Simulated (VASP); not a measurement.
# Ba16H31 (a cell with a defect) (V_H2) in VASP: relaxation of the atoms with r2SCAN

Aim: the relaxation of the atoms of Ba16H31 (a cell with a defect) (V_H2) with r2SCAN.

Program: VASP 6.6.1. These are calculated values, not measurements. Logs are shortened: lines on timing, memory, paths and dates and some standing lists are left out, and cuts for length are marked.

### Step 1. The cell of the first run

The cell holds a defect, 47 atoms: a = 11.193 Å, b = 11.193 Å, c = 11.193 Å, α = 105.11°, β = 136.45°, γ = 90.83°.

### Step 2. Relaxation of the atoms, r2SCAN

The input, POSCAR:

```
Ba16H31
1.0
   -6.8047246900      4.1522733800      7.8566309300
    6.8047246900     -4.1522733800      7.8566309300
    6.8047246900      4.1522733800     -7.8566309300
Ba H
16 31
Direct
    0.3183545900      0.0737939100      0.0054393200
    0.3183545900      0.5737939100      0.5054393200
    0.8183545900      0.0737939100      0.5054393200
    0.8183545900      0.5737939100      0.0054393200
    0.1816454100      0.4262060900      0.9945606800
    0.1816454100      0.9262060900      0.4945606800
    0.6816454100      0.4262060900      0.4945606800
    0.6816454100      0.9262060900      0.9945606800
    0.1816454100      0.1870847200      0.2554393200
    0.1816454100      0.6870847200      0.7554393200
    0.6816454100      0.1870847200      0.7554393200
    0.6816454100      0.6870847200      0.2554393200
    0.3183545900      0.3129152800      0.7445606800
    0.3183545900      0.8129152800      0.2445606800
    0.8183545900      0.3129152800      0.2445606800
    0.8183545900      0.8129152800      0.7445606800
    0.4652378500      0.1043957900      0.8891579400
    0.4652378500      0.6043957900      0.3891579400
    0.9652378500      0.1043957900      0.3891579400
    0.9652378500      0.6043957900      0.8891579400
    0.0347621500      0.3956042100      0.1108420600
    0.0347621500      0.8956042100      0.6108420600
    0.5347621500      0.3956042100      0.6108420600
    0.5347621500      0.8956042100      0.1108420600
    0.0347621500      0.4239200900      0.6391579400
    0.0347621500      0.9239200900      0.1391579400
    0.5347621500      0.4239200900      0.1391579400
    0.5347621500      0.9239200900      0.6391579400
    0.4652378500      0.0760799100      0.3608420600
    0.4652378500      0.5760799100      0.8608420600
    0.9652378500      0.0760799100      0.8608420600
    0.9652378500      0.5760799100      0.3608420600
    0.3395439500      0.1417244700      0.5521805200
    0.3395439500      0.6417244700      0.0521805200
    0.8395439500      0.1417244700      0.0521805200
    0.8395439500      0.6417244700      0.5521805200
    0.1604560500      0.3582755300      0.4478194800
    0.1604560500      0.8582755300      0.9478194800
    0.6604560500      0.3582755300      0.9478194800
    0.6604560500      0.8582755300      0.4478194800
    0.1604560500      0.2126365700      0.8021805200
    0.1604560500      0.7126365700      0.3021805200
    0.6604560500      0.2126365700      0.3021805200
    0.3395439500      0.2873634300      0.1978194800
    0.3395439500      0.7873634300      0.6978194800
    0.8395439500      0.2873634300      0.6978194800
    0.8395439500      0.7873634300      0.1978194800
```

The input, INCAR.step1:

```
SYSTEM = Ba16H31
PREC = Accurate
ENCUT = 520
ISMEAR = 0
SIGMA = 0.01
LREAL = Auto
LASPH = .True.
NELM = 100
NELECT = 192.0
GGA = PE
ALGO = Normal
EDIFF = 1E-4
LWAVE = .True.
LCHARG = .False.
NCORE = 4
```

The input, INCAR.step2:

```
SYSTEM = Ba16H31
PREC = Accurate
ENCUT = 520
EDIFF = 1E-6
ISMEAR = 0
SIGMA = 0.01
LREAL = Auto
LASPH = .True.
NELM = 100
ALGO = Normal
ISIF = 2
LWAVE = .False.
LCHARG = .False.
METAGGA = R2SCAN
LMIXTAU = .True.
IBRION = 2
NSW = 100
EDIFFG = -0.02
NELECT = 192.0
ISTART = 1
NCORE = 4
```

The input, KPOINTS:

```
Automatic mesh
0
Gamma
  1 1 1
  0.25 0.25 0.25
```

Potentials or basis: VASP PAW PBE potentials, release 64 (Ba_sv, H).

Started as:

```bash
> cat potpaw_PBE.64/Ba_sv/POTCAR potpaw_PBE.64/H/POTCAR > POTCAR
> cp INCAR.step1 INCAR
> mpirun -np 4 vasp_std > vasp.out
> cp INCAR.step2 INCAR
> mpirun -np 4 vasp_std > vasp.out
```

OUTCAR:

```text
SYSTEM = Ba16H31
   PREC = Accurate
   ENCUT = 520
   EDIFF = 1E-6
   ISMEAR = 0
   LREAL = Auto
   LASPH = .True.
   NELM = 100
   ISIF = 2
   METAGGA = R2SCAN
   IBRION = 2
   NSW = 100
   EDIFFG = -0.02
   NELECT = 192.0
   ISTART = 1

 ion  position               nearest neighbor table
   1  0.318  0.074  0.005-  38 2.60  41 2.61  43 2.61  44 2.64  17 2.80   9 4.02  10 4.02   3 4.15
                             3 4.15   5 4.25   7 4.25  14 4.45  16 4.45  15 4.45  13 4.45   8 4.48
   2  0.318  0.574  0.505-  37 2.60  42 2.61  45 2.64  18 2.80  10 4.02   9 4.02   4 4.15   4 4.15
                             8 4.25   6 4.25  13 4.45  15 4.45  16 4.45  14 4.45   7 4.48   5 4.48
   3  0.818  0.074  0.505-  40 2.60  43 2.61  41 2.61  46 2.64  19 2.80  11 4.02  12 4.02   1 4.15
                             1 4.15   5 4.25   7 4.25  16 4.45  14 4.45  13 4.45  15 4.45   6 4.48
   4  0.818  0.574  0.005-  39 2.60  42 2.61  47 2.64  20 2.80  12 4.02  11 4.02   2 4.15   2 4.15
                             8 4.25   6 4.25  15 4.45  13 4.45  14 4.45  16 4.45   5 4.48   7 4.48
   5  0.182  0.426  0.995-  34 2.60  44 2.61  46 2.61  41 2.64  21 2.80  13 4.02  14 4.02   7 4.15
                             7 4.15   3 4.25   1 4.25  10 4.45  12 4.45  11 4.45   9 4.45   4 4.48
   6  0.182  0.926  0.495-  33 2.60  45 2.61  47 2.61  42 2.64  22 2.80  14 4.02  13 4.02   8 4.15
                             8 4.15   4 4.25   2 4.25   9 4.45  11 4.45  12 4.45  10 4.45   1 4.48
   7  0.682  0.426  0.495-  36 2.60  46 2.61  44 2.61  43 2.64  23 2.80  15 4.02  16 4.02   5 4.15
                             5 4.15   3 4.25   1 4.25  12 4.45  10 4.45   9 4.45  11 4.45   4 4.48
   8  0.682  0.926  0.995-  35 2.60  47 2.61  45 2.61  24 2.80  16 4.02  15 4.02   6 4.15   6 4.15
                             2 4.25   4 4.25  11 4.45   9 4.45  10 4.45  12 4.45   3 4.48   1 4.48
   9  0.182  0.187  0.255-  44 2.60  33 2.61  35 2.61  37 2.64  26 2.80   1 4.02   2 4.02  11 4.15
[... 32 lines left out ...]
  34  0.340  0.642  0.052-   5 2.60  10 2.61  12 2.61  14 2.64
  35  0.840  0.142  0.052-   8 2.60  11 2.61   9 2.61  15 2.64
  36  0.840  0.642  0.552-   7 2.60  12 2.61  10 2.61  16 2.64
  37  0.160  0.358  0.448-   2 2.60  13 2.61  15 2.61   9 2.64
  38  0.160  0.858  0.948-   1 2.60  14 2.61  16 2.61  10 2.64
  39  0.660  0.358  0.948-   4 2.60  15 2.61  13 2.61  11 2.64
  40  0.660  0.858  0.448-   3 2.60  16 2.61  14 2.61  12 2.64
  41  0.160  0.213  0.802-  13 2.60   1 2.61   3 2.61   5 2.64
  42  0.160  0.713  0.302-  14 2.60   2 2.61   4 2.61   6 2.64
  43  0.660  0.213  0.302-  15 2.60   3 2.61   1 2.61   7 2.64
  44  0.340  0.287  0.198-   9 2.60   5 2.61   7 2.61   1 2.64
  45  0.340  0.787  0.698-  10 2.60   6 2.61   8 2.61   2 2.64
  46  0.840  0.287  0.698-  11 2.60   7 2.61   5 2.61   3 2.64
  47  0.840  0.787  0.198-  12 2.60   8 2.61   6 2.61   4 2.64

  LATTYP: Found a body centered orthorhombic cell.
 ALAT       =     8.3045467600
 B/A-ratio  =     1.6387949606
 C/A-ratio  =     1.8921275675

  Lattice vectors:

 A1 = (   6.8047246900,   4.1522733800,   7.8566309300)
 A2 = (  -6.8047246900,  -4.1522733800,   7.8566309300)
 A3 = (   6.8047246900,  -4.1522733800,  -7.8566309300)

Analysis of symmetry for initial positions (statically):
=====================================================================
 Subroutine PRICEL returns:
 Original cell was already a primitive cell.

 Routine SETGRP: Setting up the symmetry group for a
 body centered orthorhombic supercell.

 Subroutine GETGRP returns: Found  2 space group operations
 (whereof  1 operations were pure point group operations)
 out of a pool of  8 trial point group operations.

The static configuration has the point symmetry C_1 .
 The point group associated with its full space group is C_1h.

Analysis of symmetry for dynamics (positions and initial velocities):
=====================================================================
 Subroutine PRICEL returns:
 Original cell was already a primitive cell.

 Routine SETGRP: Setting up the symmetry group for a
 body centered orthorhombic supercell.

 Subroutine GETGRP returns: Found  2 space group operations
 (whereof  1 operations were pure point group operations)
 out of a pool of  8 trial point group operations.

The dynamic configuration has the point symmetry C_1 .
 The point group associated with its full space group is C_1h.

 Subroutine INISYM returns: Found  2 space group operations
 (whereof  1 operations are pure point group operations),
 and found     1 'primitive' translations

[... 133 lines left out ...]

 Subroutine IBZKPT returns following result:
 ===========================================

 Found      1 irreducible k-points:

 Following reciprocal coordinates:
            Coordinates               Weight
  0.250000  0.250000  0.250000      2.000000
   k-points           NKPTS =      1   k-points in BZ     NKDIM =      1   number of bands    NBANDS=    120
   number of dos      NEDOS =    301   number of ions     NIONS =     47
   total plane-waves  NPLWV = 592704
   dimension x,y,z NGX =    84 NGY =   84 NGZ =   84
   dimension x,y,z NGXF=   168 NGYF=  168 NGZF=  168
   ions per type =              16  31
   NGX,Y,Z   is equivalent  to a cutoff of  12.48, 12.48, 12.48 a.u.
   NGXF,Y,Z  is equivalent  to a cutoff of  24.95, 24.95, 24.95 a.u.
 SYSTEM =  Ba16H31
   PREC   = accura    normal or accurate (medium, high low for compatibility)
   ISTART =      1    job   : 0-new  1-cont  2-samecut
   ICHARG =      0    charge: 1-file 2-atom 10-const
   ISPIN  =      1    spin polarized calculation?
   LNONCOLLINEAR =      F non collinear calculations
   LSORBIT =      F    spin-orbit coupling
   LASPH  =      T    aspherical Exc in radial PAW
   ENCUT  =  520.0 eV  38.22 Ry    6.18 a.u.  20.81 20.81 20.81*2*pi/ulx,y,z
   NELM   =    100;   NELMIN=  2; NELMDL=  0     # of ELM steps
   EDIFF  = 0.1E-05   stopping-criterion for ELM
   LREAL  =      T    real-space projection
   EDIFFG = -.2E-01   stopping-criterion for IOM
   NSW    =    100    number of steps for IOM
   IBRION =      2    ionic relax: 0-MD 1-quasi-New 2-CG
   NFREE  =      1    steps in history (QN), initial steepest desc. (CG)
   ISIF   =      2    stress and relaxation
   ISYM   =      2    0-nonsym 1-usesym 2-fastsym
   POTIM  = 0.5000    time-step for ionic-motion
   TEBEG  =    0.0;   TEEND  =   0.0 temperature during run
   PSTRESS=    0.0 pullay stress
   NELECT =     192.0000    total number of electrons
   NUPDOWN=      -1.0000    fix difference up-down
   EMIN   =  10.00;   EMAX   =-10.00  energy-range for DOS
   EFERMI =   0.00;   METHOD = LEGACY
   ISMEAR =     0;   SIGMA  =   0.01  broadening in eV -4-tet -1-fermi 0-gaus
   EFERMI_NEDOS =   21; number of points for ismear=-14 and -15
   IALGO  =     38    algorithm
   IMIX   =      4    mixing-type and parameters
     AMIX     =   0.40;   BMIX     =  1.00
     AMIX_MAG =   1.60;   BMIX_MAG =  1.00
  volume/ion in A,a.u.               =      18.89       127.49
  Fermi-wavevector in a.u.,A,eV,Ry     =   0.982602  1.856848 13.136515  0.965507
  Thomas-Fermi vector in A             =   2.113697
   LORBIT       =      0    0 simple, 1 ext, 2 COOP (PROOUT), +10 PAW based schemes
   METAGGA = R2SCAN    functional components
   LHFCALC =     F    Hartree Fock is set to
   AEXX    =    0.0000 exact exchange contribution
   IVDW    =     0    specifies the selected vdW correction
   LEPSILON=     F    determine dielectric tensor
   LRPA    =     F    only Hartree local field effects (RPA)
 conjugate gradient relaxation of ions
 non-spin polarized calculation
 Gauss-broadening in eV      SIGMA  =   0.01
  energy-cutoff  :      520.00
  volume of cell :      887.96
 maximum number of plane-waves:     23892
 NGX is ok and might be reduce to    84
   NGX = 41   NGY = 41   NGZ = 41

--------------------------------------- Ionic step        1  -------------------------------------------

 number of electron     191.9999990 magnetization

 Free energy of the ion-electron system (eV)
  ---------------------------------------------------
  ext. energy  EPLUGINS =         0.00000000
  ---------------------------------------------------
  free energy    TOTEN  =      -554.96925582 eV

  energy without entropy =     -554.96925582  energy(sigma->0) =     -554.96925582

------------------------ aborting loop because EDIFF is reached ----------------------------------------

  FORCE on cell =-STRESS in cart. coord.  units (eV):
  Direction    XX          YY          ZZ          XY          YZ          ZX
  --------------------------------------------------------------------------------------
  -------------------------------------------------------------------------------------
  Total        2.4532188     12.6367325      5.9273940      0.0000000      0.0000000      0.4518921
  in kB        4.4264343     22.8009285     10.6950184      0.0000000      0.0000000      0.8153658
  external PRESSURE =      12.6407937 kB  Pullay stress =       0.0000000 kB
[... 224 lines left out ...]
  FREE ENERGIE OF THE ION-ELECTRON SYSTEM (eV)
  ---------------------------------------------------
  free  energy   TOTEN  =      -555.0153206272 eV

  energy  without entropy=     -555.0153206272  energy(sigma->0) =     -555.01532063

[... ionic steps 4 to 7 ...]

--------------------------------------- Ionic step        8  -------------------------------------------

 number of electron     191.9999998 magnetization

------------------------ aborting loop because EDIFF is reached ----------------------------------------
[... 157 lines left out ...]
--------------------------------------- Ionic step       10  -------------------------------------------

 number of electron     191.9999998 magnetization

 Free energy of the ion-electron system (eV)
  ---------------------------------------------------
  ext. energy  EPLUGINS =         0.00000000
  ---------------------------------------------------
  free energy    TOTEN  =      -555.04328286 eV

  energy without entropy =     -555.04328286  energy(sigma->0) =     -555.04328286

 E-fermi :   2.7832     XC(G=0):  -8.7455

 val. band max:        2.7262707314   @ k =   0.2500   0.2500   0.2500
 cond. band min:       3.2394005340   @ k =   0.2500   0.2500   0.2500
 fundamental gap:      0.5131298026
 Fermi energy:         2.7832242719

 k-point     1 :       0.2500    0.2500    0.2500
  band No.  band energies     occupation
      1     -27.1343      2.00000
      2     -27.1322      2.00000
      3     -27.1222      2.00000
      4     -27.1149      2.00000
      5     -27.0997      2.00000
      6     -27.0889      2.00000
[... 100 lines left out ...]
    107       3.9429      0.00000
    108       3.9875      0.00000
 [bands above 108 left out]

------------------------ aborting loop because EDIFF is reached ----------------------------------------

  FORCE on cell =-STRESS in cart. coord.  units (eV):
  Direction    XX          YY          ZZ          XY          YZ          ZX
  --------------------------------------------------------------------------------------
  -------------------------------------------------------------------------------------
  Total        1.9434310     12.3761190      6.2879716      0.0000000      0.0000000      0.5279421
  in kB        3.5066052     22.3306938     11.3456220      0.0000000      0.0000000      0.9525857
  external PRESSURE =      12.3943070 kB  Pullay stress =       0.0000000 kB
[... 62 lines left out ...]
  FREE ENERGIE OF THE ION-ELECTRON SYSTEM (eV)
  ---------------------------------------------------
  free  energy   TOTEN  =      -555.0432828619 eV

  energy  without entropy=     -555.0432828619  energy(sigma->0) =     -555.04328286

 reached required accuracy - stopping structural energy minimisation
```

Wall time 31 min (4 MPI ranks of Intel Xeon Platinum 8259CL at 2.50GHz (Skylake/Cascade Lake), shared host); peak memory 0.49 GiB.

Results:

```
Free energy                  : -555.0433 eV
Energy gained by relaxing    : 1.6 meV/atom
Ionic steps                  : 10
Largest force after relaxing : 0.013 eV/Å
```

Forces in eV/Å, atoms in the order of the input:
```
Ba   0.000  0.001  0.003
Ba  -0.004 -0.004  0.004
Ba   0.000 -0.001  0.003
Ba  -0.004  0.004  0.004
Ba   0.000  0.000 -0.003
Ba   0.000  0.000  0.001
Ba   0.011  0.000 -0.001
Ba   0.001  0.000  0.003
Ba   0.001  0.002 -0.007
Ba   0.000 -0.002  0.000
Ba   0.001 -0.002 -0.007
Ba   0.000  0.002  0.000
Ba   0.001  0.000  0.003
Ba   0.001  0.000  0.007
Ba   0.002  0.000 -0.002
Ba  -0.001  0.000  0.001
H    0.000  0.007 -0.008
H    0.002  0.003 -0.003
H    0.000 -0.007 -0.008
H    0.002 -0.003 -0.003
H   -0.002  0.000 -0.001
H    0.001  0.000 -0.006
H    0.003  0.000 -0.004
H   -0.001  0.000  0.012
H    0.000  0.000  0.001
H   -0.003 -0.006  0.000
H    0.000  0.000  0.001
H   -0.003  0.006  0.000
H   -0.003  0.000 -0.004
H   -0.007  0.000 -0.002
H    0.003  0.000  0.004
H    0.002  0.000 -0.001
H   -0.004  0.000 -0.007
H   -0.007  0.000  0.001
H    0.004  0.000  0.001
H    0.002  0.000  0.005
H    0.004 -0.001  0.002
H   -0.003  0.000  0.001
H    0.004  0.001  0.002
H   -0.003  0.000  0.001
H   -0.006  0.000  0.003
H    0.003  0.000  0.002
H    0.004  0.000  0.002
H    0.006  0.002 -0.002
H   -0.007  0.001  0.000
H    0.006 -0.002 -0.002
H   -0.007 -0.001  0.000
```

Step by step:
```
step  energy change (eV)  largest force (eV/Å)  pressure (GPa)
   1              0.0000                0.3377            1.26
   2             -0.0197                0.2546            1.25
   3             -0.0461                0.1027            1.23
   4             -0.0543                0.0879            1.23
   5             -0.0659                0.0845            1.23
   6             -0.0702                0.0374            1.23
   7             -0.0714                0.0399            1.24
   8             -0.0730                0.0206            1.24
   9             -0.0735                0.0219            1.24
  10             -0.0740                0.0125            1.24
```

Final structure:
```
Ba H
1.0
    -6.80472    4.15227    7.85663
     6.80472   -4.15227    7.85663
     6.80472    4.15227   -7.85663
Ba H
16 31
Direct
  0.31878 0.07202 0.00484
  0.31869 0.57072 0.50619
  0.81718 0.07202 0.50325
  0.81452 0.57072 0.00202
  0.18232 0.42567 0.99336
  0.18231 0.92520 0.49289
  0.68083 0.43281 0.50198
  0.68333 0.92787 0.99454
  0.18241 0.18740 0.25629
  0.18175 0.68788 0.75593
  0.68112 0.18740 0.75500
  0.68195 0.68788 0.25612
  0.31689 0.31109 0.74421
  0.31535 0.81000 0.24465
  0.81599 0.31211 0.24612
  0.82044 0.81528 0.74484
  0.46000 0.10496 0.88197
  0.45802 0.60126 0.37399
  0.97299 0.10496 0.39495
  0.97727 0.60126 0.89324
  0.03444 0.39591 0.11147
  0.03684 0.89738 0.61054
  0.53017 0.39193 0.61176
  0.53335 0.89443 0.11108
  0.03596 0.42291 0.63877
  0.03875 0.92752 0.14139
  0.53413 0.42291 0.13695
  0.53613 0.92752 0.63877
  0.46506 0.07679 0.36172
  0.46524 0.57687 0.86163
  0.96673 0.08056 0.86382
  0.96630 0.57865 0.36235
  0.33971 0.14130 0.55159
  0.34021 0.64173 0.05152
  0.84063 0.14505 0.05442
  0.84141 0.64342 0.55201
  0.15895 0.35639 0.44813
  0.16392 0.85798 0.95162
  0.65827 0.35639 0.94744
  0.65636 0.85798 0.44406
  0.15948 0.21131 0.80184
  0.15798 0.70937 0.30139
  0.65912 0.21399 0.30487
  0.34127 0.28771 0.19921
  0.33975 0.78757 0.69881
  0.83850 0.28771 0.69644
  0.83875 0.78757 0.19781
```

Caveat: the k points lie up to 0.89 Å⁻¹ apart; the cell carries a net charge on a neutralising background, which shifts energy and pressure; the cell is charged against a uniform background, so pressure and absolute levels hang on convention; the PAW data sets were made with another functional, which shifts forces and pressure a little; spin-orbit coupling is left out, which moves the levels of the heavy elements.
